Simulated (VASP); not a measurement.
SrC2: single point with LDA

The system is SrC2.

```
Sr C
1.0
     2.51733    1.45338    2.30666
    -2.51733    1.45338    2.30666
     0.00000   -2.90676    2.30666
Sr C
1 2
Cartesian
  0.0000 0.0000 0.0000
  0.0000 0.4500 3.6436
  0.0000 0.0000 2.8264
```

The cell comes from a database or a generator and needn't be the stable form of this composition.

The cell isn't the ideal one: atom 2 (C) moved by (+0.450, -0.450) A along y and z.

* Program: VASP 6.6.1
* Task: single point
* Functional: LDA
* Potentials or basis: VASP PAW LDA potentials, release 64 (Sr_sv, C)
* Cutoff: 520 eV
* k mesh: 9 × 9 × 9
* Occupations: gaussian, width 0.05 eV
* Spin: no spin polarisation

| Quantity | Value |
| --- | --- |
| Pressure | 64.4 GPa |
| Largest force | 71.029 eV/Å |
| Band gap on the k mesh | 1.47 eV, indirect (least direct gap 2.60 eV) |

Forces on the atoms (eV/Å):
```
Sr    0.000   0.205   0.183
C     0.000  33.844  62.152
C     0.000 -34.049 -62.335
```

Stress tensor (GPa, compression positive):
```
 -2.38   0.00   0.00
  0.00  41.38  94.03
  0.00  94.03 154.34
```

Levels at points of the mesh, in eV from the valence-band top:
```tsv
k point	band 6	band 7	band 8	band 9	band 10	band 11	band 12	band 13
(0.00, 0.00, 0.00)	-3.37	-3.29	-3.02	-1.13	1.47	2.45	5.36	6.64
```

Wall time 2.6 min on 1 thread of Intel(R) Xeon(R) Platinum 8259CL CPU @ 2.50GHz (Skylake/Cascade Lake) (shared host), peak memory 0.26 GiB.

Caveat: the pressure on the cell as given is tens of GPa; the standard files for N, O and F lose accuracy on very short bonds; an odd mesh through Γ misses points on the zone boundary, where band edges often lie; forces of over 1 eV/Å show positions far from the minimum, so gaps and moduli don't describe the material at rest.
